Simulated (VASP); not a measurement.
# MgTe (Cmc2_1) in VASP: a series of runs

The runs below take MgTe through single point, with PBE+D3(BJ).

Everything below comes from runs of VASP 6.6.1. Logs are shortened: lines on timing, memory, paths and dates and some standing lists are left out, and cuts for length are marked.

**1. The cell of the first run**

The structure is orthorhombic, space group Cmc2_1 (No. 36). The conventional cell has a = 4.517 Å, b = 7.863 Å, c = 7.388 Å, α = 90.00°, β = 90.00°, γ = 90.00°. Mg (site symmetry m) has 4 Te at 2.77 to 2.78 Å within 3.7 Å. Te (site symmetry m) has 4 Mg at 2.77 to 2.78 Å within 3.7 Å.

**2. Single point, PBE+D3(BJ) (strain xx of -0.005, then relaxed in part)**

File INCAR:

```
SYSTEM = MgTe
ALGO = Normal ; EDIFF = 1E-6
ENCUT = 600 ; GGA = PE
GGA_COMPAT = .False. ; ISIF = 2
ISMEAR = 0 ; IVDW = 12
LASPH = .True. ; LCHARG = .False.
LREAL = .False. ; LWAVE = .False.
NBANDS = 16 ; NELM = 120
PREC = Accurate ; SIGMA = 0.01
```

File KPOINTS:

```
k-points
0
Gamma
  6 6 4
  0 0 0
```

File POSCAR:

```
MgTe
1.0
    4.5171096184      0.0000000000      0.0000000000
   -2.2585548092      3.9315896294      0.0000000000
    0.0000000000      0.0000000000      7.3880326312
Mg Te
2 2
Direct
    0.3330686733      0.6661373466      0.0045789844
    0.6669313267      0.3338626534      0.5045789844
    0.3343138628      0.6686277255      0.3804210156
    0.6656861372      0.3313722745      0.8804210156
```

Potentials or basis: VASP PAW PBE potentials, release 64 (Mg, Te).

Command:

```
$ cat potpaw_PBE.64/Mg/POTCAR potpaw_PBE.64/Te/POTCAR > POTCAR
$ mpirun -np 1 vasp_std > vasp.out
```

OUTCAR:

```text
SYSTEM = MgTe
   EDIFF = 1E-6
   ENCUT = 600
   GGA = PE
   ISIF = 2
   ISMEAR = 0
   IVDW = 12
   LASPH = .True.
   LREAL = .False.
   NELM = 120
   PREC = Accurate
 IVDW          = 12

 ion  position               nearest neighbor table
   1  0.333  0.666  0.005-   4 2.77   4 2.77   4 2.77   3 2.78
   2  0.667  0.334  0.505-   3 2.77   3 2.77   3 2.77   4 2.78
   3  0.334  0.669  0.380-   2 2.77   2 2.77   2 2.77   1 2.78
   4  0.666  0.331  0.880-   1 2.77   1 2.77   1 2.77   2 2.78

  LATTYP: Found a base centered orthorhombic cell.
 ALAT       =     4.5171096184
 B/A-ratio  =     1.7407545805
 C/A-ratio  =     1.6355663810

  Lattice vectors:

 A1 = (   2.2585548092,  -3.9315896294,   0.0000000000)
 A2 = (   2.2585548092,   3.9315896294,   0.0000000000)
 A3 = (   0.0000000000,   0.0000000000,   7.3880326312)

Analysis of symmetry for initial positions (statically):
=====================================================================
 Subroutine PRICEL returns:
 Original cell was already a primitive cell.

 Routine SETGRP: Setting up the symmetry group for a
 base centered orthorhombic supercell.

 Subroutine GETGRP returns: Found  4 space group operations
 (whereof  2 operations were pure point group operations)
 out of a pool of  8 trial point group operations.

The static configuration has the point symmetry C_1h.
 The point group associated with its full space group is C_2v.

Analysis of symmetry for dynamics (positions and initial velocities):
=====================================================================
 Subroutine PRICEL returns:
 Original cell was already a primitive cell.

 Routine SETGRP: Setting up the symmetry group for a
 base centered orthorhombic supercell.

 Subroutine GETGRP returns: Found  4 space group operations
 (whereof  2 operations were pure point group operations)
 out of a pool of  8 trial point group operations.

The dynamic configuration has the point symmetry C_1h.
 The point group associated with its full space group is C_2v.

 Subroutine INISYM returns: Found  4 space group operations
 (whereof  2 operations are pure point group operations),
 and found     1 'primitive' translations

----------------------------------------------------------------------------------------

                                     Primitive cell

  volume of cell :     131.2072

  direct lattice vectors                    reciprocal lattice vectors
     4.517109618  0.000000000  0.000000000     0.221380503  0.127175023  0.000000000
    -2.258554809  3.931589629  0.000000000     0.000000000  0.254350045  0.000000000
     0.000000000  0.000000000  7.388032631     0.000000000  0.000000000  0.135354031

  length of vectors
     4.517109618  4.534144554  7.388032631     0.255309251  0.254350045  0.135354031

  position of ions in fractional coordinates (direct lattice)
     0.333068673  0.666137347  0.004578984
     0.666931327  0.333862653  0.504578984
     0.334313863  0.668627726  0.380421016
     0.665686137  0.331372274  0.880421016

  ion indices of the primitive-cell ions
   primitive index   ion index
                 1           1
                 2           2
                 3           3
                 4           4

----------------------------------------------------------------------------------------

 KPOINTS: k-points

Automatic generation of k-mesh.
 Grid dimensions read from file:
 generate k-points for:    6    6    4

 Generating k-lattice:

  Cartesian coordinates                     Fractional coordinates (reciprocal lattice)
     0.036896751  0.021195837  0.000000000     0.166666667  0.000000000  0.000000000
     0.000000000  0.042391674  0.000000000     0.000000000  0.166666667  0.000000000
     0.000000000  0.000000000  0.033838508     0.000000000  0.000000000  0.250000000

  Length of vectors
     0.042551542  0.042391674  0.033838508

  Shift w.r.t. Gamma in fractional coordinates (k-lattice)
     0.000000000  0.000000000  0.000000000

 Subroutine IBZKPT returns following result:
 ===========================================

 Found     39 irreducible k-points:

 Following reciprocal coordinates:
            Coordinates               Weight
  0.000000  0.000000  0.000000      1.000000
  0.166667  0.000000  0.000000      4.000000
  0.333333 -0.000000  0.000000      4.000000
  0.500000  0.000000  0.000000      2.000000
  0.000000  0.166667  0.000000      2.000000
  0.166667  0.166667  0.000000      4.000000
[... 16 lines left out ...]
  0.000000  0.333333  0.250000      4.000000
  0.166667  0.333333  0.250000      8.000000
 [... further k-points ...]
   k-points           NKPTS =     39   k-points in BZ     NKDIM =     39   number of bands    NBANDS=     16
   number of dos      NEDOS =    301   number of ions     NIONS =      4
   total plane-waves  NPLWV =  77760
   dimension x,y,z NGX =    36 NGY =   36 NGZ =   60
   dimension x,y,z NGXF=    72 NGYF=   72 NGZF=  120
   ions per type =               2   2
   NGX,Y,Z   is equivalent  to a cutoff of  13.25, 13.20, 13.50 a.u.
   NGXF,Y,Z  is equivalent  to a cutoff of  26.50, 26.40, 27.00 a.u.
 SYSTEM =  MgTe
   PREC   = accura    normal or accurate (medium, high low for compatibility)
   ISTART =      0    job   : 0-new  1-cont  2-samecut
   ICHARG =      2    charge: 1-file 2-atom 10-const
   ISPIN  =      1    spin polarized calculation?
   LNONCOLLINEAR =      F non collinear calculations
   LSORBIT =      F    spin-orbit coupling
   LASPH  =      T    aspherical Exc in radial PAW
   ENCUT  =  600.0 eV  44.10 Ry    6.64 a.u.   9.02  9.06 14.76*2*pi/ulx,y,z
   NELM   =    120;   NELMIN=  2; NELMDL= -5     # of ELM steps
   EDIFF  = 0.1E-05   stopping-criterion for ELM
   LREAL  =      F    real-space projection
   EDIFFG = 0.1E-04   stopping-criterion for IOM
   NSW    =      0    number of steps for IOM
   IBRION =     -1    ionic relax: 0-MD 1-quasi-New 2-CG
   NFREE  =      0    steps in history (QN), initial steepest desc. (CG)
   ISIF   =      2    stress and relaxation
   ISYM   =      2    0-nonsym 1-usesym 2-fastsym
   POTIM  = 0.5000    time-step for ionic-motion
   TEBEG  =    0.0;   TEEND  =   0.0 temperature during run
   PSTRESS=    0.0 pullay stress
   NELECT =      16.0000    total number of electrons
   NUPDOWN=      -1.0000    fix difference up-down
   EMIN   =  10.00;   EMAX   =-10.00  energy-range for DOS
   EFERMI =   0.00;   METHOD = LEGACY
   ISMEAR =     0;   SIGMA  =   0.01  broadening in eV -4-tet -1-fermi 0-gaus
   EFERMI_NEDOS =   21; number of points for ismear=-14 and -15
   IALGO  =     38    algorithm
   IMIX   =      4    mixing-type and parameters
     AMIX     =   0.40;   BMIX     =  1.00
     AMIX_MAG =   1.60;   BMIX_MAG =  1.00
  volume/ion in A,a.u.               =      32.80       221.36
  Fermi-wavevector in a.u.,A,eV,Ry     =   0.811825  1.534126  8.967048  0.659059
  Thomas-Fermi vector in A             =   1.921255
   LORBIT       =      0    0 simple, 1 ext, 2 COOP (PROOUT), +10 PAW based schemes
   GGA     = PE    functional components
   LHFCALC =     F    Hartree Fock is set to
   AEXX    =    0.0000 exact exchange contribution
   IVDW    =    12    specifies the selected vdW correction
   LEPSILON=     F    determine dielectric tensor
   LRPA    =     F    only Hartree local field effects (RPA)
 non-spin polarized calculation
 Gauss-broadening in eV      SIGMA  =   0.01
  energy-cutoff  :      600.00
  volume of cell :      131.21
 maximum number of plane-waves:      4407
   NGX = 19   NGY = 19   NGZ = 29

 number of electron      16.0000001 magnetization

 Free energy of the ion-electron system (eV)
  ---------------------------------------------------
  ext. energy  EPLUGINS =         0.00000000
  ---------------------------------------------------
  free energy    TOTEN  =       -12.77302801 eV

  energy without entropy =      -12.77302801  energy(sigma->0) =      -12.77302801

 E-fermi :   2.1574     XC(G=0):  -7.9426

 val. band max:        2.1141166932   @ k =   0.0000   0.0000   0.0000
 cond. band min:       4.6964071167   @ k =   0.0000   0.0000   0.0000
 fundamental gap:      2.5822904235
 Fermi energy:         2.1574284708

 k-point     1 :       0.0000    0.0000    0.0000
  band No.  band energies     occupation
      1      -8.2032      2.00000
      2      -7.5655      2.00000
      3      -1.2408      2.00000
      4       1.5932      2.00000
      5       1.6262      2.00000
      6       2.0954      2.00000
[... 8 lines left out ...]
     15       8.4104      0.00000
     16       9.3445      0.00000

 k-point     2 :       0.1667    0.0000    0.0000
  band No.  band energies     occupation
      1      -8.0801      2.00000
      2      -7.4975      2.00000
      3      -1.0635      2.00000
      4       0.7356      2.00000
      5       1.1570      2.00000
      6       1.3602      2.00000
[... 8 lines left out ...]
     15       8.4606      0.00000
     16       8.9451      0.00000

 k-point     3 :       0.3333   -0.0000    0.0000
  band No.  band energies     occupation
      1      -7.7842      2.00000
      2      -7.3770      2.00000
      3      -0.7800      2.00000
      4      -0.2616      2.00000
      5      -0.0025      2.00000
      6       0.9888      2.00000
[... 8 lines left out ...]
     15       9.1579      0.00000
     16      10.1050      0.00000

 k-point     4 :       0.5000    0.0000    0.0000
  band No.  band energies     occupation
      1      -7.5790      2.00000
      2      -7.3537      2.00000
      3      -1.0542      2.00000
      4      -0.5713      2.00000
      5       0.0764      2.00000
      6       0.8345      2.00000
[... 8 lines left out ...]
     15       9.3139      0.00000
     16      10.5502      0.00000

 k-point     5 :       0.0000    0.1667    0.0000
  band No.  band energies     occupation
      1      -8.0812      2.00000
      2      -7.4990      2.00000
      3      -1.0649      2.00000
      4       0.7188      2.00000
      5       1.1432      2.00000
      6       1.3875      2.00000
[... 8 lines left out ...]
     15       8.4499      0.00000
     16       8.9729      0.00000

 k-point     6 :       0.1667    0.1667    0.0000
  band No.  band energies     occupation
      1      -7.8697      2.00000
      2      -7.4050      2.00000
      3      -0.7809      2.00000
      4       0.0969      2.00000
      5       0.1364      2.00000
      6       0.9695      2.00000
[... 8 lines left out ...]
     15       8.7795      0.00000
     16       9.4274      0.00000
[... 267 lines left out ...]
 k-point    21 :       0.5000    0.1667    0.2500
  band No.  band energies     occupation
      1      -7.5524      2.00000
      2      -7.3824      2.00000
      3      -0.9604      2.00000
      4      -0.6857      2.00000
      5       0.3150      2.00000
      6       0.6820      2.00000
[... 8 lines left out ...]
     15       9.7040      0.00000
     16       9.9506      0.00000

 k-point    22 :      -0.3333    0.1667    0.2500
  band No.  band energies     occupation
      1      -7.8054      2.00000
      2      -7.4771      2.00000
      3      -0.7253      2.00000
      4      -0.0715      2.00000
      5       0.4310      2.00000
      6       0.9365      2.00000
[... 8 lines left out ...]
     15       8.8564      0.00000
     16       9.3634      0.00000

 k-point    23 :       0.0000    0.3333    0.2500
  band No.  band energies     occupation
      1      -7.7323      2.00000
      2      -7.4460      2.00000
      3      -0.8733      2.00000
      4      -0.3811      2.00000
      5       0.2963      2.00000
      6       1.1138      2.00000
[... 8 lines left out ...]
     15       9.5212      0.00000
     16      10.0770      0.00000

 k-point    24 :       0.1667    0.3333    0.2500
  band No.  band energies     occupation
      1      -7.5559      2.00000
      2      -7.3878      2.00000
      3      -0.9652      2.00000
      4      -0.6943      2.00000
      5       0.3262      2.00000
      6       0.6912      2.00000
[... 8 lines left out ...]
     15       9.7160      0.00000
     16       9.9613      0.00000

 [... further k-points ...]

------------------------ aborting loop because EDIFF is reached ----------------------------------------

 Edisp (eV)   -1.20031

 E8    (eV) :    -0.5387

  FORCE on cell =-STRESS in cart. coord.  units (eV):
  Direction    XX          YY          ZZ          XY          YZ          ZX
  --------------------------------------------------------------------------------------
  -------------------------------------------------------------------------------------
  Total       0.21343     0.12720     0.11014     0.00000     0.00000     0.00000
  in kB       2.60621     1.55328     1.34490     0.00000     0.00000     0.00000
  external pressure =        1.83 kB  Pullay stress =        0.00 kB

 VOLUME and BASIS-vectors are now :
 -----------------------------------------------------------------------------
  energy-cutoff  :      600.00
  volume of cell :      131.21
      direct lattice vectors                 reciprocal lattice vectors
     4.517109618  0.000000000  0.000000000     0.221380503  0.127175023  0.000000000
    -2.258554809  3.931589629  0.000000000     0.000000000  0.254350045  0.000000000
     0.000000000  0.000000000  7.388032631     0.000000000  0.000000000  0.135354031

 POSITION                                       TOTAL-FORCE (eV/Angst)
 -----------------------------------------------------------------------------------
     -0.00000      2.61898      0.03383         0.000000      0.000142     -0.000052
      2.25855      1.31261      3.72785         0.000000     -0.000142     -0.000052
      0.00000      2.62877      2.81056         0.000000     -0.000113      0.000052
      2.25855      1.30282      6.50458        -0.000000      0.000113      0.000052
 -----------------------------------------------------------------------------------
    total drift:                               -0.000000     -0.000000      0.000653

  FREE ENERGIE OF THE ION-ELECTRON SYSTEM (eV)
  ---------------------------------------------------
  free  energy   TOTEN  =       -13.9733425148 eV

  energy  without entropy=      -13.9733425148  energy(sigma->0) =      -13.97334251
```

It took 33 s on 1 thread of Intel Xeon 6975P-C (Granite Rapids), shared host; peak memory 0.32 GiB.

Results:

```yaml
Free_energy: -13.9733 eV
Pressure: 0.2 GPa
Band_gap_on_the_k_mesh: 2.58 eV, direct
Dispersion_energy_per_atom: -0.300 eV
```

Stress tensor (GPa, compression positive):
```
0.26 0.00 0.00
0.00 0.16 0.00
0.00 0.00 0.13
```

Levels at points of the mesh, in eV from the valence-band top:
```csv
k point,band 4,band 5,band 6,band 7,band 8,band 9,band 10,band 11,band 12,band 13
"(0.00, 0.00, 0.00)",-0.52,-0.49,-0.02,-0.02,0.00,2.58,3.04,5.28,5.33,5.66
"(0.50, 0.00, 0.00)",-2.69,-2.04,-1.28,-1.04,-0.47,3.15,3.90,4.26,5.49,6.72
"(0.00, 0.50, 0.00)",-2.70,-2.04,-1.25,-1.06,-0.45,3.18,3.94,4.30,5.53,6.71
"(0.00, 0.00, 0.50)",-2.07,-0.28,-0.28,-0.26,-0.26,3.55,3.55,5.54,5.54,5.57
"(0.50, 0.00, 0.50)",-3.25,-0.94,-0.94,-0.92,-0.92,3.23,3.23,4.26,4.26,7.08
"(0.00, 0.50, 0.50)",-3.26,-0.93,-0.93,-0.89,-0.89,3.23,3.23,4.27,4.27,7.11
```

Caveat: the cell differs from its parent crystal (strain xx of -0.005, then relaxed in part); spin-orbit coupling is left out, which moves the levels of the heavy elements.

**3. Single point, PBE+D3(BJ) (strain xx of +0.005, then relaxed in part)**

File INCAR:

```
SYSTEM = MgTe
PREC = Accurate
ENCUT = 600
EDIFF = 1E-6
ISMEAR = 0
SIGMA = 0.01
LREAL = .FALSE.
LASPH = .TRUE.
NELM = 120
ALGO = Normal
ISIF = 2
LWAVE = .FALSE.
LCHARG = .FALSE.
GGA = PE
IVDW = 12
NBANDS = 16
GGA_COMPAT = .FALSE.
```

File KPOINTS:

```
Automatic mesh
0
G
  6 6 4
  0 0 0
```

File POSCAR:

```
MgTe
1.0
    4.5625077050      0.0000000000      0.0000000000
   -2.2812538525      3.9315896294      0.0000000000
    0.0000000000      0.0000000000      7.3880326312
Mg Te
2 2
Direct
    0.3335499283      0.6670998566      0.0040377730
    0.6664500717      0.3329001434      0.5040377730
    0.3324038405      0.6648076810      0.3809622270
    0.6675961595      0.3351923190      0.8809622270
```

Potentials or basis: VASP PAW PBE potentials, release 64 (Mg, Te).

Command:

```
$ cat potpaw_PBE.64/Mg/POTCAR potpaw_PBE.64/Te/POTCAR > POTCAR
$ mpirun -np 1 vasp_std > vasp.out
```

Run time: 30 s. Hardware: 1 thread of Intel Xeon 6975P-C (Granite Rapids), shared host; peak memory 0.32 GiB.

The run converged. Its results:

* Free energy: -13.9733 eV
* Pressure: -0.2 GPa
* Band gap on the k mesh: 2.53 eV, direct
* Dispersion energy per atom: -0.297 eV

Stress tensor (GPa, compression positive):
```
-0.27  0.00  0.00
 0.00 -0.17  0.00
 0.00  0.00 -0.14
```

Levels at points of the mesh, in eV from the valence-band top:
| k point | band 5 | band 6 | band 7 | band 8 | band 9 | band 10 | band 11 | band 12 |
| --- | --- | --- | --- | --- | --- | --- | --- | --- |
| (0.00, 0.00, 0.00) | -0.50 | -0.03 | -0.01 | 0.00 | 2.53 | 2.99 | 5.25 | 5.30 |
| (0.50, 0.00, 0.00) | -2.01 | -1.26 | -1.04 | -0.46 | 3.15 | 3.91 | 4.29 | 5.50 |
| (0.00, 0.50, 0.00) | -2.01 | -1.29 | -1.02 | -0.49 | 3.12 | 3.87 | 4.26 | 5.46 |
| (0.00, 0.00, 0.50) | -0.30 | -0.30 | -0.27 | -0.27 | 3.49 | 3.49 | 5.51 | 5.51 |
| (0.50, 0.00, 0.50) | -0.91 | -0.91 | -0.90 | -0.90 | 3.23 | 3.23 | 4.26 | 4.26 |
| (0.00, 0.50, 0.50) | -0.94 | -0.94 | -0.92 | -0.92 | 3.22 | 3.22 | 4.25 | 4.25 |

Caveat: the cell differs from its parent crystal (strain xx of +0.005, then relaxed in part); spin-orbit coupling is left out, which moves the levels of the heavy elements.
